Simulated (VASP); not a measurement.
# Sc8Pt7 (a cell with a defect): single point with PBE

Crystal: Sc8Pt7 (a cell with a defect).

```
Pt Sc
1.0
     6.55708    0.00000    0.00000
     0.00000    6.55708    0.00000
     0.00000    0.00000    6.55708
Pt Sc
7 8
Direct
  0.01848 0.00396 0.99598
  0.98550 0.99369 0.48365
  0.98549 0.51631 0.00627
  0.01520 0.48661 0.51345
  0.49782 0.48329 0.99600
  0.49780 0.00403 0.51665
  0.50811 0.51625 0.48364
  0.24833 0.25343 0.25409
  0.25130 0.25049 0.74951
  0.24291 0.74578 0.25419
  0.24837 0.74592 0.74651
  0.75602 0.25889 0.25420
  0.75590 0.25344 0.74656
  0.75201 0.74979 0.25017
  0.75599 0.74580 0.74106
```

- Program: VASP 6.6.1
- Task: single point
- Functional: PBE
- Potentials or basis: VASP PAW PBE potentials, release 64 (Pt, Sc_sv)
- Cutoff: 520 eV
- k mesh: 2 × 2 × 2
- Occupations: methfessel-paxton, width 0.15 eV
- Spin: no spin polarisation

| Quantity | Value |
| --- | --- |
| Pressure | 3.6 GPa |
| Largest force | 0.059 eV/Å |
| Band gap on the k mesh | none (metal or under the smearing width) |

Forces in eV/Å, atoms in the order of the input:
```
Pt  -0.007  0.001  0.000
Pt   0.017  0.004  0.017
Pt   0.017 -0.016 -0.005
Pt  -0.026  0.025 -0.027
Pt  -0.001  0.007 -0.002
Pt  -0.001  0.002 -0.006
Pt  -0.006 -0.016  0.017
Sc   0.035 -0.034 -0.026
Sc   0.030 -0.028  0.029
Sc   0.032  0.032 -0.033
Sc   0.035  0.024  0.035
Sc  -0.032 -0.031 -0.033
Sc  -0.027 -0.035  0.035
Sc  -0.034  0.034 -0.034
Sc  -0.032  0.032  0.032
```

Stress tensor (GPa, compression positive):
```
 3.56  0.07 -0.07
 0.07  3.56  0.07
-0.07  0.07  3.57
```

Levels at points of the mesh, in eV from the Fermi level:
| k point | band 76 | band 77 | band 78 | band 79 | band 80 | band 81 | band 82 | band 83 |
| --- | --- | --- | --- | --- | --- | --- | --- | --- |
| (0.00, 0.00, 0.00) | -0.65 | -0.37 | -0.33 | -0.33 | 0.43 | 0.54 | 0.62 | 0.62 |
| (0.50, 0.00, 0.00) | -0.56 | -0.45 | -0.27 | -0.19 | -0.18 | -0.02 | 0.23 | 0.25 |
| (0.00, 0.50, 0.00) | -0.56 | -0.45 | -0.27 | -0.19 | -0.18 | -0.02 | 0.23 | 0.25 |
| (0.00, 0.00, 0.50) | -0.56 | -0.45 | -0.27 | -0.19 | -0.18 | -0.02 | 0.23 | 0.25 |
| (0.50, 0.50, 0.00) | -0.64 | -0.57 | -0.57 | -0.03 | 0.47 | 1.17 | 1.26 | 1.27 |
| (0.00, 0.50, 0.50) | -0.64 | -0.57 | -0.57 | -0.03 | 0.47 | 1.17 | 1.26 | 1.27 |
| (0.50, 0.00, 0.50) | -0.64 | -0.57 | -0.57 | -0.03 | 0.47 | 1.17 | 1.26 | 1.28 |
| (0.50, 0.50, 0.50) | 0.55 | 0.55 | 1.53 | 1.54 | 1.54 | 1.60 | 1.60 | 1.61 |

It took 6.7 min on 1 thread of AMD EPYC 9R45 96-Core Processor (Zen 5), on a shared host, peak memory 0.4 GiB.

Caveat: the k mesh is coarse (spacing up to 0.48 Å⁻¹), so the values aren't converged. The run has no spin-orbit coupling, so splittings on Pt are missing.
